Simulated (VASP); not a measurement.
# Si (Fd-3m) in VASP: notebook

The runs below take Si through G0W0 quasiparticle levels, with PBE.

Program: VASP 6.6.1. These are calculated values, not measurements. Logs are shortened: lines on timing, memory, paths and dates and some standing lists are left out, and cuts for length are marked.

## 1. The structure

The structure is cubic, space group Fd-3m (No. 227). The conventional cell has a = 5.444 Å, b = 5.444 Å, c = 5.444 Å, α = 90.00°, β = 90.00°, γ = 90.00°. Si (site symmetry -43m) has 4 Si at 2.36 Å as nearest neighbours.

## 2. G0W0 quasiparticle levels, PBE

The input, POSCAR:

```
Si
1.0
    0.0000000000      2.7218511865      2.7218511865
    2.7218511865      0.0000000000      2.7218511865
    2.7218511865      2.7218511865      0.0000000000
Si
2
Direct
    0.5000000000      0.5000000000      0.5000000000
    0.7500000000      0.7500000000      0.7500000000
```

The input, INCAR.step1:

```
SYSTEM = Si
ALGO     = Normal         ! electronic algorithm
EDIFF    = 1E-8           ! SCF threshold, eV
ENCUT    = 450            ! plane-wave cutoff, eV
GGA      = PE             ! functional
ISMEAR   = 0              ! smearing method
LASPH    = .True.         ! aspherical terms in the spheres
LCHARG   = .False.        ! write CHGCAR
LREAL    = .False.        ! projectors in reciprocal space
LWAVE    = .True.         ! write WAVECAR
NELM     = 100            ! most SCF steps
PREC     = Accurate       ! precision mode
SIGMA    = 0.01           ! smearing width, eV
```

The input, INCAR.step2:

```
SYSTEM = Si
ALGO     = Exact          ! electronic algorithm
EDIFF    = 1E-8           ! SCF threshold, eV
ENCUT    = 450            ! plane-wave cutoff, eV
GGA      = PE             ! functional
ISMEAR   = 0              ! smearing method
ISTART   = 1            
LASPH    = .True.         ! aspherical terms in the spheres
LCHARG   = .False.        ! write CHGCAR
LOPTICS  = .True.         ! frequency-dependent dielectric function
LREAL    = .False.        ! projectors in reciprocal space
LWAVE    = .True.         ! write WAVECAR
NBANDS   = 28             ! bands
NELM     = 1              ! most SCF steps
PREC     = Accurate       ! precision mode
SIGMA    = 0.01           ! smearing width, eV
```

The input, INCAR.step3:

```
SYSTEM = Si
ALGO     = EVGW0          ! electronic algorithm
EDIFF    = 1E-8           ! SCF threshold, eV
ENCUT    = 450            ! plane-wave cutoff, eV
ENCUTGW  = 75             ! cutoff of the response function
GGA      = PE             ! functional
ISMEAR   = 0              ! smearing method
ISTART   = 1            
LASPH    = .True.         ! aspherical terms in the spheres
LCHARG   = .False.        ! write CHGCAR
LREAL    = .False.        ! projectors in reciprocal space
LWAVE    = .False.        ! write WAVECAR
NBANDS   = 28             ! bands
NBANDSGW = 12           
NELMGW   = 1            
NOMEGA   = 48             ! frequency points
PREC     = Accurate       ! precision mode
PRECFOCK = Fast         
SIGMA    = 0.01           ! smearing width, eV
```

The input, KPOINTS:

```
k-points
0
Gamma
  3 3 3
  0 0 0
```

Potentials or basis: VASP PAW PBE potentials, release 64 (Si_GW).

On the command line:

```sh
$ cat potpaw_PBE.64/Si_GW/POTCAR > POTCAR
$ cp INCAR.step1 INCAR
$ mpirun -np 1 vasp_std > vasp.out
$ cp INCAR.step2 INCAR
$ mpirun -np 1 vasp_std > vasp.out
$ cp INCAR.step3 INCAR
$ mpirun -np 1 vasp_std > vasp.out
```

OUTCAR:

```text
SYSTEM = Si
   EDIFF = 1E-8
   ENCUT = 450
   ENCUTGW = 75
   GGA = PE
   ISMEAR = 0
   ISTART = 1
   LASPH = .True.
   LREAL = .False.
   NELMGW = 1
   PREC = Accurate
   PRECFOCK = Fast

 Found      4 irreducible k-points:

 Following reciprocal coordinates:
            Coordinates               Weight
  0.000000  0.000000  0.000000      1.000000
  0.333333  0.000000  0.000000      8.000000
  0.333333  0.333333  0.000000      6.000000
 -0.333333  0.333333  0.000000     12.000000
   k-points           NKPTS =      4   k-points in BZ     NKDIM =     27   number of bands    NBANDS=     28
   number of dos      NEDOS =    301   number of ions     NIONS =      2
   total plane-waves  NPLWV =  21952
   dimension x,y,z NGX =    28 NGY =   28 NGZ =   28
   dimension x,y,z NGXF=    56 NGYF=   56 NGZF=   56
   ions per type =               2
   NGX,Y,Z   is equivalent  to a cutoff of  12.09, 12.09, 12.09 a.u.
   NGXF,Y,Z  is equivalent  to a cutoff of  24.19, 24.19, 24.19 a.u.
 SYSTEM =  Si
   PREC   = accura    normal or accurate (medium, high low for compatibility)
   ISTART =      1    job   : 0-new  1-cont  2-samecut
   ICHARG =      0    charge: 1-file 2-atom 10-const
   ISPIN  =      1    spin polarized calculation?
   LNONCOLLINEAR =      F non collinear calculations
   LSORBIT =      F    spin-orbit coupling
   LASPH  =      T    aspherical Exc in radial PAW
   ENCUT  =  450.0 eV  33.07 Ry    5.75 a.u.   6.66  6.66  6.66*2*pi/ulx,y,z
   NELM   =     60;   NELMIN=  2; NELMDL=  0     # of ELM steps
   EDIFF  = 0.1E-07   stopping-criterion for ELM
   LREAL  =      F    real-space projection
   EDIFFG = 0.1E-06   stopping-criterion for IOM
   NSW    =      0    number of steps for IOM
   IBRION =     -1    ionic relax: 0-MD 1-quasi-New 2-CG
   NFREE  =      0    steps in history (QN), initial steepest desc. (CG)
   ISIF   =      0    stress and relaxation
   ISYM   =      3    0-nonsym 1-usesym 2-fastsym
   POTIM  = 0.5000    time-step for ionic-motion
   TEBEG  =    0.0;   TEEND  =   0.0 temperature during run
   PSTRESS=    0.0 pullay stress
   NELECT =       8.0000    total number of electrons
   NUPDOWN=      -1.0000    fix difference up-down
   EMIN   =  10.00;   EMAX   =-10.00  energy-range for DOS
   EFERMI =   0.00;   METHOD = LEGACY
   ISMEAR =     0;   SIGMA  =   0.01  broadening in eV -4-tet -1-fermi 0-gaus
   EFERMI_NEDOS =   21; number of points for ismear=-14 and -15
   IALGO  =     38    algorithm
   IMIX   =      4    mixing-type and parameters
     AMIX     =   0.40;   BMIX     =  1.00
     AMIX_MAG =   1.60;   BMIX_MAG =  1.00
  volume/ion in A,a.u.               =      20.16       136.08
  Fermi-wavevector in a.u.,A,eV,Ry     =   0.954766  1.804247 12.402783  0.911579
  Thomas-Fermi vector in A             =   2.083543
   LORBIT       =      0    0 simple, 1 ext, 2 COOP (PROOUT), +10 PAW based schemes
   GGA     = PE    functional components
   LHFCALC =     T    Hartree Fock is set to
   PRECFOCK=fast      Normal, Fast or Accurate (Low or Medium for compatibility)
   ENCUT4O =  -1.0   cutoff for four orbital integrals eV
   NKREDX  =     1    reduce k-point grid by
   NKREDY  =     1    reduce k-point grid by
   NKREDZ  =     1    reduce k-point grid by
   AEXX    =    1.0000 exact exchange contribution
   HFSCREEN=    0.0000 screening length (either q_TF or 0.3 A-1)
   HFSCREENC=   0.0000 screening length for correlation (either q_TF or 0.3 A-1)
   ENCUTFOCK=  -1.0 apply spherical cutoff to Coloumb kernel
   IVDW    =     0    specifies the selected vdW correction
   LEPSILON=     F    determine dielectric tensor
   LRPA    =     F    only Hartree local field effects (RPA)
   LRPAFORCE           =     F    calculate RPA forces
   ENCUTGW             =  75.0    cutoff for response function in eV
   ENCUTGWSOFT         =  60.0    soft cutoff for Coulomb kernel in GW response function in eV
   ENCUTLF             =  -1.0    cutoff for local field effects
   NELMGW              =     1    number of iterations in solving QP/BSE equation
   NELMHF              =     1    number of iterations in the inner HF iteration
   NKREDLFX            =     1    NKREDLFY  =   1   NKREDLFZ  =   1
 non-spin polarized calculation
 Gauss-broadening in eV      SIGMA  =   0.01
  energy-cutoff  :      450.00
  volume of cell :       40.33
 maximum number of plane-waves:       893
 NGX is ok and might be reduce to    28
  NGX = 16; NGY = 16; NGZ = 16
   NGX = 13   NGY = 13   NGZ = 13
 maximum number of plane-waves:        64
 NGX is ok and might be reduce to    14

 QP shifts <psi_nk| G(iteration)W_0 |psi_nk>: iteration 1
 for sc-GW calculations column KS-energies equals QP-energies in previous step
 and V_xc(KS)=  KS-energies - (<T + V_ion + V_H > + <T+V_H+V_ion>^1  + <V_x>^1)

 k-point   1 :       0.0000    0.0000    0.0000
  band No.  KS-energies  QP-energies   sigma(KS)   V_xc(KS)     V^pw_x(r,r')   Z            occupation Imag(sigma)

      1      -6.4325      -6.6861     -10.7668     -10.4342     -17.4248       0.7626       2.0000       1.3871
      2       5.5010       5.4995     -11.4241     -11.4221     -13.4294       0.7655       2.0000       0.0439
      3       5.5010       5.4995     -11.4241     -11.4221     -13.4294       0.7655       2.0000       0.0439
      4       5.5010       5.4995     -11.4241     -11.4221     -13.4294       0.7655       2.0000       0.0439
      5       8.0158       8.5979      -9.3156     -10.0709      -5.3656       0.7707       0.0000      -0.1328
      6       8.0158       8.5979      -9.3156     -10.0709      -5.3656       0.7707       0.0000      -0.1328
      7       8.0158       8.5979      -9.3156     -10.0709      -5.3656       0.7707       0.0000      -0.1328
      8       8.7867       9.5492     -10.0357     -11.0339      -5.5737       0.7639       0.0000      -0.1605
      9      13.1689      13.9838      -8.9091      -9.9879      -4.1513       0.7554       0.0000      -0.2750
     10      13.1689      13.9838      -8.9091      -9.9879      -4.1513       0.7554       0.0000      -0.2750
     11      13.4319      13.5767      -7.4314      -7.6090      -2.4805       0.8152       0.0000      -0.3752
     12      16.6688      16.9822      -7.8422      -8.2483      -2.1676       0.7716       0.0000      -0.6651

 k-point   2 :       0.3333    0.0000    0.0000
  band No.  KS-energies  QP-energies   sigma(KS)   V_xc(KS)     V^pw_x(r,r')   Z            occupation Imag(sigma)
[... 33 lines left out ...]
      1      -3.1838      -3.3307     -11.1077     -10.9016     -16.4741       0.7129       2.0000       0.7087
      2      -1.2644      -1.4154     -11.0964     -10.8864     -15.5005       0.7192       2.0000       0.4253
      3       1.0888       0.8622     -10.1486      -9.8453     -12.9795       0.7468       2.0000       0.1725
      4       3.3836       3.2712     -10.9651     -10.8165     -13.4271       0.7564       2.0000       0.0753
      5       7.0350       7.4456      -8.6167      -9.1442      -4.7336       0.7783       0.0000      -0.1073
      6      11.2761      11.7812      -9.0475      -9.7014      -4.5675       0.7725       0.0000      -0.2642
      7      11.9137      12.6168      -9.3188     -10.2516      -4.3400       0.7538       0.0000      -0.3460
      8      12.5261      13.2446      -9.5629     -10.5050      -4.6738       0.7627       0.0000      -0.3464
      9      12.8638      13.5369      -9.3612     -10.2605      -4.1378       0.7485       0.0000      -0.3810
     10      13.1278      13.7716      -8.9247      -9.7484      -4.1666       0.7815       0.0000      -0.3695
     11      19.8065      20.2807      -8.0361      -8.6604      -2.3238       0.7596       0.0000      -0.7710
     12      20.3688      20.7366      -7.6957      -8.1740      -2.0224       0.7691       0.0000      -0.8222
```

It took 11 s on 1 thread of Intel Xeon 6975P-C (Granite Rapids), shared host; peak memory 0.23 GiB.

The run converged, but some of its settings lie outside the range that counts as converged, so its numbers aren't taken as properties of the crystal.

What came out:

```
Band gap on the k mesh, mean-field level : 0.70 eV, indirect (least direct gap 2.51 eV)
Quasiparticle gap                        : 1.08 eV
Least direct quasiparticle gap           : 3.10 eV
```

Caveat: the k mesh is coarse (spacing up to 0.67 Å⁻¹), so the values aren't converged; bands, screening cutoff and mesh are small and nothing is extrapolated, so the quasiparticle values aren't converged; an odd mesh through Γ misses points on the zone boundary, where band edges often lie.

## 3. G0W0 quasiparticle levels, PBE

POSCAR is that of step 2.

INCAR.step1 is that of step 2.

INCAR.step2: that of step 2 with these lines changed.

```diff
@@ -12,3 +12,3 @@
 LWAVE    = .True.         ! write WAVECAR
-NBANDS   = 28             ! bands
+NBANDS   = 16             ! bands
 NELM     = 1              ! most SCF steps
```

INCAR.step3: that of step 2 with these lines changed.

```diff
@@ -4,3 +4,3 @@
 ENCUT    = 450            ! plane-wave cutoff, eV
-ENCUTGW  = 75             ! cutoff of the response function
+ENCUTGW  = 200            ! cutoff of the response function
 GGA      = PE             ! functional
@@ -12,3 +12,3 @@
 LWAVE    = .False.        ! write WAVECAR
-NBANDS   = 28             ! bands
+NBANDS   = 16             ! bands
 NBANDSGW = 12
```

KPOINTS is that of step 2.

Potentials or basis: VASP PAW PBE potentials, release 64 (Si_GW).

On the command line:

```sh
$ cat potpaw_PBE.64/Si_GW/POTCAR > POTCAR
$ cp INCAR.step1 INCAR
$ mpirun -np 1 vasp_std > vasp.out
$ cp INCAR.step2 INCAR
$ mpirun -np 1 vasp_std > vasp.out
$ cp INCAR.step3 INCAR
$ mpirun -np 1 vasp_std > vasp.out
```

OUTCAR:

```text
SYSTEM = Si
   EDIFF = 1E-8
   ENCUT = 450
   ENCUTGW = 200
   GGA = PE
   ISMEAR = 0
   ISTART = 1
   LASPH = .True.
   LREAL = .False.
   NELMGW = 1
   PREC = Accurate
   PRECFOCK = Fast

 Found      4 irreducible k-points:

 Following reciprocal coordinates:
            Coordinates               Weight
  0.000000  0.000000  0.000000      1.000000
  0.333333  0.000000  0.000000      8.000000
  0.333333  0.333333  0.000000      6.000000
 -0.333333  0.333333  0.000000     12.000000
   k-points           NKPTS =      4   k-points in BZ     NKDIM =     27   number of bands    NBANDS=     16
   number of dos      NEDOS =    301   number of ions     NIONS =      2
   total plane-waves  NPLWV =  21952
   dimension x,y,z NGX =    28 NGY =   28 NGZ =   28
   dimension x,y,z NGXF=    56 NGYF=   56 NGZF=   56
   ions per type =               2
   NGX,Y,Z   is equivalent  to a cutoff of  12.09, 12.09, 12.09 a.u.
   NGXF,Y,Z  is equivalent  to a cutoff of  24.19, 24.19, 24.19 a.u.
[... 54 lines left out ...]
   NELMHF              =     1    number of iterations in the inner HF iteration
   NKREDLFX            =     1    NKREDLFY  =   1   NKREDLFZ  =   1
 non-spin polarized calculation
 Gauss-broadening in eV      SIGMA  =   0.01
  energy-cutoff  :      450.00
  volume of cell :       40.33
 maximum number of plane-waves:       893
 NGX is ok and might be reduce to    28
  NGX = 16; NGY = 16; NGZ = 16
   NGX = 13   NGY = 13   NGZ = 13
 maximum number of plane-waves:       259

 QP shifts <psi_nk| G(iteration)W_0 |psi_nk>: iteration 1
 for sc-GW calculations column KS-energies equals QP-energies in previous step
 and V_xc(KS)=  KS-energies - (<T + V_ion + V_H > + <T+V_H+V_ion>^1  + <V_x>^1)

 k-point   1 :       0.0000    0.0000    0.0000
  band No.  KS-energies  QP-energies   sigma(KS)   V_xc(KS)     V^pw_x(r,r')   Z            occupation Imag(sigma)

      1      -6.4325      -6.4093     -10.4035     -10.4342     -17.4248       0.7550       2.0000       1.4765
      2       5.5010       5.8813     -10.9187     -11.4221     -13.4294       0.7555       2.0000       0.0558
      3       5.5010       5.8813     -10.9187     -11.4221     -13.4294       0.7555       2.0000       0.0558
      4       5.5010       5.8813     -10.9187     -11.4221     -13.4294       0.7555       2.0000       0.0558
      5       8.0158       8.9859      -8.8021     -10.0709      -5.3656       0.7645       0.0000      -0.1055
      6       8.0158       8.9859      -8.8021     -10.0709      -5.3656       0.7645       0.0000      -0.1055
      7       8.0158       8.9859      -8.8021     -10.0709      -5.3656       0.7645       0.0000      -0.1055
      8       8.7867       9.9466      -9.5034     -11.0339      -5.5737       0.7579       0.0000      -0.1654
      9      13.1689      14.5000      -8.2415      -9.9879      -4.1513       0.7622       0.0000      -0.2215
     10      13.1689      14.5000      -8.2415      -9.9879      -4.1513       0.7622       0.0000      -0.2215
     11      13.4319      14.0627      -6.8455      -7.6090      -2.4805       0.8262       0.0000      -0.3757
     12      16.6688      17.5707      -7.1043      -8.2483      -2.1676       0.7884       0.0000      -0.6743
[... 36 lines left out ...]
      1      -3.1838      -3.0552     -10.7180     -10.9016     -16.4741       0.7006       2.0000       0.7196
      2      -1.2644      -1.1494     -10.7239     -10.8864     -15.5005       0.7079       2.0000       0.4197
      3       1.0888       1.1417      -9.7746      -9.8453     -12.9795       0.7487       2.0000       0.1953
      4       3.3836       3.6301     -10.4865     -10.8165     -13.4271       0.7469       2.0000       0.0901
      5       7.0350       7.8099      -8.1398      -9.1442      -4.7336       0.7715       0.0000      -0.1001
      6      11.2761      12.2388      -8.4598      -9.7014      -4.5675       0.7754       0.0000      -0.2104
      7      11.9137      13.0635      -8.7258     -10.2516      -4.3400       0.7536       0.0000      -0.2825
      8      12.5261      13.7148      -8.9339     -10.5050      -4.6738       0.7566       0.0000      -0.2815
      9      12.8638      13.9844      -8.7628     -10.2605      -4.1378       0.7482       0.0000      -0.3301
     10      13.1278      14.3052      -8.2397      -9.7484      -4.1666       0.7804       0.0000      -0.2935
     11      19.8065      21.0946      -7.0116      -8.6604      -2.3238       0.7813       0.0000      -0.7860
     12      20.3688      21.6556      -6.5601      -8.1740      -2.0224       0.7974       0.0000      -0.8385
```

OUTCAR.step1:

```text
SYSTEM = Si
   EDIFF = 1E-8
   ENCUT = 450
   GGA = PE
   ISMEAR = 0
   LASPH = .True.
   LREAL = .False.
[... 151 lines left out ...]
      2.72185      2.72185      2.72185        -0.000000     -0.000000     -0.000000
      4.08278      4.08278      4.08278         0.000000      0.000000      0.000000
 -----------------------------------------------------------------------------------
    total drift:                                0.000000      0.000000     -0.000000

  FREE ENERGIE OF THE ION-ELECTRON SYSTEM (eV)
  ---------------------------------------------------
  free  energy   TOTEN  =       -10.2274592544 eV

  energy  without entropy=      -10.2274592544  energy(sigma->0) =      -10.22745925
```

OUTCAR.step2:

```text
SYSTEM = Si
   EDIFF = 1E-8
   ENCUT = 450
   GGA = PE
[... 518 lines left out ...]
  --------------------------------------------------------------------------------------------------------------
     0.00000    34.11028    34.11028    34.11028     0.00000     0.00000    -0.00000
     0.41874    34.73431    34.73431    34.73431     0.00000     0.00000    -0.00000
     0.83749    36.79660    36.79660    36.79660     0.00000     0.00000    -0.00000
     1.25623    40.94915    40.94915    40.94915     0.00000     0.00000    -0.00000
     1.67497    49.05889    49.05889    49.05889     0.00000     0.00000    -0.00000
     2.09371    67.87611    67.87611    67.87611     0.00000     0.00000    -0.00000
[... 92 lines left out ...]
    41.03679     0.76241     0.76241     0.76241    -0.00000    -0.00000     0.00000
    41.45554     0.76728     0.76728     0.76728    -0.00000    -0.00000     0.00000
```

Wall time 14 s (1 thread of Intel Xeon 6975P-C (Granite Rapids), shared host); peak memory 0.24 GiB.

These settings aren't checked as converged: the numbers below hold their error.

What came out:

```yaml
Band_gap_on_the_k_mesh_mean-field_level: 0.70 eV, indirect (least direct gap 2.51 eV)
Quasiparticle_gap: 1.05 eV
Least_direct_quasiparticle_gap: 3.10 eV
```

Caveat: the k mesh is coarse (spacing up to 0.67 Å⁻¹), so the values aren't converged; bands, screening cutoff and mesh are small and nothing is extrapolated, so the quasiparticle values aren't converged; an odd mesh through Γ misses points on the zone boundary, where band edges often lie.

(Continued in part 2 of 2.)
